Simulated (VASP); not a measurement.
# Li (Im-3m) in VASP: single point with PBE

Aim: the single point of Li with PBE.

Program: VASP 6.6.1. These are calculated values, not measurements. Logs are shortened: lines on timing, memory, paths and dates and some standing lists are left out, and cuts for length are marked.

## (1) The structure

It takes space group Im-3m (No. 229, cubic). Conventional cell: a = 3.509 Å, b = 3.509 Å, c = 3.509 Å, α = 90.00°, β = 90.00°, γ = 90.00°. Li (site symmetry m-3m) is surrounded by 8 Li at 3.04 Å.

## (2) Single point, PBE

Contents of INCAR:

```
SYSTEM = Li
  ALGO = Normal
  EDIFF = 1E-6
  ENCUT = 520
  GGA = PE
  ISIF = 2
  ISMEAR = -1
  LASPH = .TRUE.
  LCHARG = .TRUE.
  LELF = .TRUE.
  LREAL = .FALSE.
  LVHAR = .TRUE.
  LWAVE = .FALSE.
  NBANDS = 8
  NELM = 80
  PREC = Accurate
  SIGMA = 0.15
```

Contents of KPOINTS:

```
k-points
0
G
  11 11 11
  0 0 0
```

Contents of POSCAR:

```
Li
1.0
   -1.7546500000      1.7546500000      1.7546500000
    1.7546500000     -1.7546500000      1.7546500000
    1.7546500000      1.7546500000     -1.7546500000
Li
1
Direct
    0.0000000000      0.0000000000      0.0000000000
```

Potentials or basis: VASP PAW PBE potentials, release 64 (Li_sv).

On the command line:

```sh
$ cat potpaw_PBE.64/Li_sv/POTCAR > POTCAR
$ mpirun -np 1 vasp_std > vasp.out
```

OUTCAR:

```text
SYSTEM = Li
   EDIFF = 1E-6
   ENCUT = 520
   GGA = PE
   ISIF = 2
   ISMEAR = -1
   LASPH = .TRUE.
   LREAL = .FALSE.
   NELM = 80
   PREC = Accurate

 ion  position               nearest neighbor table
   1  0.000  0.000  0.000-

  LATTYP: Found a body centered cubic cell.
 ALAT       =     3.5093000000

  Lattice vectors:

 A1 = (  -1.7546500000,   1.7546500000,   1.7546500000)
 A2 = (   1.7546500000,  -1.7546500000,   1.7546500000)
 A3 = (   1.7546500000,   1.7546500000,  -1.7546500000)

Analysis of symmetry for initial positions (statically):
=====================================================================
 Subroutine PRICEL returns:
 Original cell was already a primitive cell.

 Routine SETGRP: Setting up the symmetry group for a
 body centered cubic supercell.

 Subroutine GETGRP returns: Found 48 space group operations
 (whereof 48 operations were pure point group operations)
 out of a pool of 48 trial point group operations.

The static configuration has the point symmetry O_h .

Analysis of symmetry for dynamics (positions and initial velocities):
=====================================================================
 Subroutine PRICEL returns:
 Original cell was already a primitive cell.

 Routine SETGRP: Setting up the symmetry group for a
 body centered cubic supercell.

 Subroutine GETGRP returns: Found 48 space group operations
 (whereof 48 operations were pure point group operations)
 out of a pool of 48 trial point group operations.

The dynamic configuration has the point symmetry O_h .

 Subroutine INISYM returns: Found 48 space group operations
 (whereof 48 operations are pure point group operations),
 and found     1 'primitive' translations

----------------------------------------------------------------------------------------

                                     Primitive cell

  volume of cell :      21.6088

  direct lattice vectors                    reciprocal lattice vectors
    -1.754650000  1.754650000  1.754650000     0.000000000  0.284957114  0.284957114
     1.754650000 -1.754650000  1.754650000     0.284957114  0.000000000  0.284957114
     1.754650000  1.754650000 -1.754650000     0.284957114  0.284957114  0.000000000

  length of vectors
     3.039142950  3.039142950  3.039142950     0.402990215  0.402990215  0.402990215

  position of ions in fractional coordinates (direct lattice)
     0.000000000  0.000000000  0.000000000

  ion indices of the primitive-cell ions
   primitive index   ion index
                 1           1

----------------------------------------------------------------------------------------

 KPOINTS: k-points

Automatic generation of k-mesh.
 Grid dimensions read from file:
 generate k-points for:   11   11   11

 Generating k-lattice:

  Cartesian coordinates                     Fractional coordinates (reciprocal lattice)
     0.000000000  0.025905192  0.025905192     0.090909091  0.000000000  0.000000000
     0.025905192  0.000000000  0.025905192     0.000000000  0.090909091  0.000000000
     0.025905192  0.025905192  0.000000000     0.000000000  0.000000000  0.090909091

  Length of vectors
     0.036635474  0.036635474  0.036635474

  Shift w.r.t. Gamma in fractional coordinates (k-lattice)
     0.000000000  0.000000000  0.000000000

 Subroutine IBZKPT returns following result:
 ===========================================

 Found     56 irreducible k-points:

 Following reciprocal coordinates:
            Coordinates               Weight
  0.000000  0.000000  0.000000      1.000000
  0.090909  0.000000  0.000000     12.000000
  0.181818  0.000000  0.000000     12.000000
  0.272727  0.000000  0.000000     12.000000
  0.363636  0.000000  0.000000     12.000000
  0.454545  0.000000  0.000000     12.000000
[... 16 lines left out ...]
  0.272727  0.181818  0.090909     48.000000
  0.363636  0.181818  0.090909     24.000000
 [... further k-points ...]
   k-points           NKPTS =     56   k-points in BZ     NKDIM =     56   number of bands    NBANDS=      8
   number of dos      NEDOS =    301   number of ions     NIONS =      1
   total plane-waves  NPLWV =  13824
   dimension x,y,z NGX =    24 NGY =   24 NGZ =   24
   dimension x,y,z NGXF=    48 NGYF=   48 NGZF=   48
   ions per type =               1
   NGX,Y,Z   is equivalent  to a cutoff of  13.13, 13.13, 13.13 a.u.
   NGXF,Y,Z  is equivalent  to a cutoff of  26.26, 26.26, 26.26 a.u.
 SYSTEM =  Li
   PREC   = accura    normal or accurate (medium, high low for compatibility)
   ISTART =      0    job   : 0-new  1-cont  2-samecut
   ICHARG =      2    charge: 1-file 2-atom 10-const
   ISPIN  =      1    spin polarized calculation?
   LNONCOLLINEAR =      F non collinear calculations
   LSORBIT =      F    spin-orbit coupling
   LASPH  =      T    aspherical Exc in radial PAW
   ENCUT  =  520.0 eV  38.22 Ry    6.18 a.u.   5.65  5.65  5.65*2*pi/ulx,y,z
   NELM   =     80;   NELMIN=  2; NELMDL= -5     # of ELM steps
   EDIFF  = 0.1E-05   stopping-criterion for ELM
   LREAL  =      F    real-space projection
   EDIFFG = 0.1E-04   stopping-criterion for IOM
   NSW    =      0    number of steps for IOM
   IBRION =     -1    ionic relax: 0-MD 1-quasi-New 2-CG
   NFREE  =      0    steps in history (QN), initial steepest desc. (CG)
   ISIF   =      2    stress and relaxation
   ISYM   =      2    0-nonsym 1-usesym 2-fastsym
   POTIM  = 0.5000    time-step for ionic-motion
   TEBEG  =    0.0;   TEEND  =   0.0 temperature during run
   PSTRESS=    0.0 pullay stress
   NELECT =       3.0000    total number of electrons
   NUPDOWN=      -1.0000    fix difference up-down
   EMIN   =  10.00;   EMAX   =-10.00  energy-range for DOS
   EFERMI =   0.00;   METHOD = LEGACY
   ISMEAR =    -1;   SIGMA  =   0.15  broadening in eV -4-tet -1-fermi 0-gaus
   EFERMI_NEDOS =   21; number of points for ismear=-14 and -15
   IALGO  =     38    algorithm
   IMIX   =      4    mixing-type and parameters
     AMIX     =   0.40;   BMIX     =  1.00
     AMIX_MAG =   1.60;   BMIX_MAG =  1.00
  volume/ion in A,a.u.               =      21.61       145.82
  Fermi-wavevector in a.u.,A,eV,Ry     =   0.847692  1.601906  9.776898  0.718582
  Thomas-Fermi vector in A             =   1.963238
   LORBIT       =      0    0 simple, 1 ext, 2 COOP (PROOUT), +10 PAW based schemes
   GGA     = PE    functional components
   LHFCALC =     F    Hartree Fock is set to
   AEXX    =    0.0000 exact exchange contribution
   IVDW    =     0    specifies the selected vdW correction
   LEPSILON=     F    determine dielectric tensor
   LRPA    =     F    only Hartree local field effects (RPA)
 non-spin polarized calculation
  energy-cutoff  :      520.00
  volume of cell :       21.61
 maximum number of plane-waves:       603
   NGX = 11   NGY = 11   NGZ = 11

 number of electron       2.9999991 magnetization

 Free energy of the ion-electron system (eV)
  ---------------------------------------------------
  ext. energy  EPLUGINS =         0.00000000
  ---------------------------------------------------
  free energy    TOTEN  =        -1.92097579 eV

  energy without entropy =       -1.88725673  energy(sigma->0) =       -1.90411626

 E-fermi :   0.4609     XC(G=0):  -6.8904

 val. band max:        0.4295735308   @ k =  -0.3636   0.4545   0.0909
 cond. band min:       0.4719546501   @ k =   0.4545   0.0000   0.0000
 fundamental gap:      0.0423811193
 Fermi energy:         0.4609412422

 k-point     1 :       0.0000    0.0000    0.0000
  band No.  band energies     occupation
      1     -46.1895      2.00000
      2      -3.0243      2.00000
      3      14.4015      0.00000
      4      14.4015      0.00000
      5      14.4015      0.00000
      6      19.0441      0.00000
      7      19.0441      0.00000
      8      19.0441      0.00000

 k-point     2 :       0.0909    0.0000    0.0000
  band No.  band energies     occupation
      1     -46.1883      2.00000
      2      -2.8713      2.00000
      3      13.3889      0.00000
      4      13.7226      0.00000
      5      14.1480      0.00000
      6      17.3850      0.00000
      7      17.5715      0.00000
      8      19.0570      0.00000

 k-point     3 :       0.1818    0.0000    0.0000
  band No.  band energies     occupation
      1     -46.1851      2.00000
      2      -2.4127      2.00000
      3      10.8511      0.00000
      4      12.5384      0.00000
      5      13.4927      0.00000
      6      16.0000      0.00000
      7      16.5605      0.00000
      8      18.9225      0.00000

 k-point     4 :       0.2727    0.0000    0.0000
  band No.  band energies     occupation
      1     -46.1809      2.00000
      2      -1.6521      2.00000
      3       8.0961      0.00000
      4      11.5033      0.00000
      5      12.7402      0.00000
      6      14.8029      0.00000
      7      16.4373      0.00000
      8      19.5310      0.00000

 k-point     5 :       0.3636    0.0000    0.0000
  band No.  band energies     occupation
      1     -46.1770      2.00000
      2      -0.6195      1.99851
      3       5.6480      0.00000
      4      10.7788      0.00000
      5      12.1470      0.00000
      6      14.0016      0.00000
      7      16.5774      0.00000
      8      20.6263      0.00000

 k-point     6 :       0.4545    0.0000    0.0000
  band No.  band energies     occupation
      1     -46.1747      2.00000
      2       0.4720      0.96331
      3       3.8330      0.00000
      4      10.4097      0.00000
      5      11.8301      0.00000
      6      13.6004      0.00000
      7      16.7425      0.00000
      8      21.8393      0.00000

 k-point     7 :       0.0909    0.0909    0.0000
  band No.  band energies     occupation
      1     -46.1861      2.00000
      2      -2.5654      2.00000
      3      12.1712      0.00000
      4      12.2494      0.00000
      5      13.3672      0.00000
      6      16.6960      0.00000
      7      16.9614      0.00000
      8      18.9451      0.00000

 k-point     8 :       0.1818    0.0909    0.0000
  band No.  band energies     occupation
      1     -46.1824      2.00000
      2      -1.9538      2.00000
      3       9.4912      0.00000
      4      11.1184      0.00000
      5      12.4348      0.00000
      6      16.3670      0.00000
      7      16.5599      0.00000
      8      19.2518      0.00000

 k-point     9 :       0.2727    0.0909    0.0000
  band No.  band energies     occupation
      1     -46.1784      2.00000
      2      -1.0463      1.99991
      3       6.8696      0.00000
      4      10.2705      0.00000
      5      11.6480      0.00000
      6      15.7408      0.00000
      7      16.6997      0.00000
      8      20.0268      0.00000

 k-point    10 :       0.3636    0.0909    0.0000
  band No.  band energies     occupation
      1     -46.1753      2.00000
      2       0.0833      1.85070
      3       4.6702      0.00000
      4       9.7462      0.00000
      5      11.1423      0.00000
      6      15.2791      0.00000
      7      16.9882      0.00000
      8      21.1276      0.00000
[... 78 lines left out ...]
 k-point    18 :       0.1818    0.0909    0.0909
  band No.  band energies     occupation
      1     -46.1797      2.00000
      2      -1.3442      1.99999
      3       8.2176      0.00000
      4       9.8469      0.00000
      5      10.5017      0.00000
      6      17.5775      0.00000
      7      17.8121      0.00000
      8      20.6966      0.00000

 k-point    19 :       0.2727    0.0909    0.0909
  band No.  band energies     occupation
      1     -46.1764      2.00000
      2      -0.2986      1.98743
      3       5.7731      0.00000
      4       9.1069      0.00000
      5       9.9378      0.00000
      6      17.4297      0.00000
      7      18.1267      0.00000
      8      21.3517      0.00000

 k-point    20 :       0.3636    0.0909    0.0909
  band No.  band energies     occupation
      1     -46.1744      2.00000
      2       0.8434      0.14493
      3       3.9150      0.00000
      4       8.7312      0.00000
      5       9.6501      0.00000
      6      17.2377      0.00000
      7      18.3465      0.00000
      8      22.4452      0.00000

 k-point    21 :      -0.0909    0.0909    0.0909
  band No.  band energies     occupation
      1     -46.1871      2.00000
      2      -2.7180      2.00000
      3      12.9458      0.00000
      4      12.9458      0.00000
      5      13.7909      0.00000
      6      16.1143      0.00000
      7      18.2445      0.00000
      8      18.2445      0.00000

 k-point    22 :       0.1818    0.1818    0.0909
  band No.  band energies     occupation
      1     -46.1768      2.00000
      2      -0.4301      1.99475
      3       6.7722      0.00000
      4       7.9232      0.00000
      5       9.7997      0.00000
      6      18.6411      0.00000
      7      18.8291      0.00000
      8      21.7369      0.00000

 k-point    23 :       0.2727    0.1818    0.0909
  band No.  band energies     occupation
      1     -46.1745      2.00000
      2       0.7458      0.26039
      3       4.8054      0.00000
      4       7.1333      0.00000
      5       9.4161      0.00000
      6      19.0537      0.00000
      7      19.6154      0.00000
      8      22.5814      0.00000

 k-point    24 :       0.3636    0.1818    0.0909
  band No.  band energies     occupation
      1     -46.1737      2.00000
      2       1.6555      0.00070
      3       3.5773      0.00000
      4       6.9157      0.00000
      5       9.2891      0.00000
      6      19.1044      0.00000
      7      20.0113      0.00000
      8      23.2692      0.00000

 [... further k-points ...]

------------------------ aborting loop because EDIFF is reached ----------------------------------------

  FORCE on cell =-STRESS in cart. coord.  units (eV):
  Direction    XX          YY          ZZ          XY          YZ          ZX
  --------------------------------------------------------------------------------------
  -------------------------------------------------------------------------------------
  Total       -0.1137788     -0.1137788     -0.1137788     -0.0000000      0.0000000     -0.0000000
  in kB       -8.4360750     -8.4360750     -8.4360750     -0.0000000      0.0000000     -0.0000000
  external PRESSURE =      -8.4360750 kB  Pullay stress =       0.0000000 kB

 VOLUME and BASIS-vectors are now :
 -----------------------------------------------------------------------------
  energy-cutoff  :      520.00
  volume of cell :       21.61
      direct lattice vectors                 reciprocal lattice vectors
    -1.754650000  1.754650000  1.754650000     0.000000000  0.284957114  0.284957114
     1.754650000 -1.754650000  1.754650000     0.284957114  0.000000000  0.284957114
     1.754650000  1.754650000 -1.754650000     0.284957114  0.284957114  0.000000000

 POSITION                                       TOTAL-FORCE (eV/Angst)
 -----------------------------------------------------------------------------------
      0.00000      0.00000      0.00000         0.000000      0.000000      0.000000
 -----------------------------------------------------------------------------------
    total drift:                               -0.000000      0.000000     -0.000000

  FREE ENERGIE OF THE ION-ELECTRON SYSTEM (eV)
  ---------------------------------------------------
  free  energy   TOTEN  =        -1.9209757919 eV

  energy  without entropy=       -1.8872567274  energy(sigma->0) =       -1.90411626
```

Wall time 12 s (1 thread of Intel Xeon 8259CL, shared host); peak memory 0.13 GiB.

Results:

* Free energy: -1.9210 eV
* Band gap on the k mesh: none (metal or under the smearing width)

Levels at points of the mesh, in eV from the Fermi level:
```
           k point  band 1  band 2  band 3  band 4  band 5
(0.00, 0.00, 0.00)  -46.65   -3.49   13.94   13.94   13.94
```

Caveat: the cutoff is under 1.25 times the usual one of these potentials, so pressure, stress and relaxed cells hold a basis-set (Pulay) error.
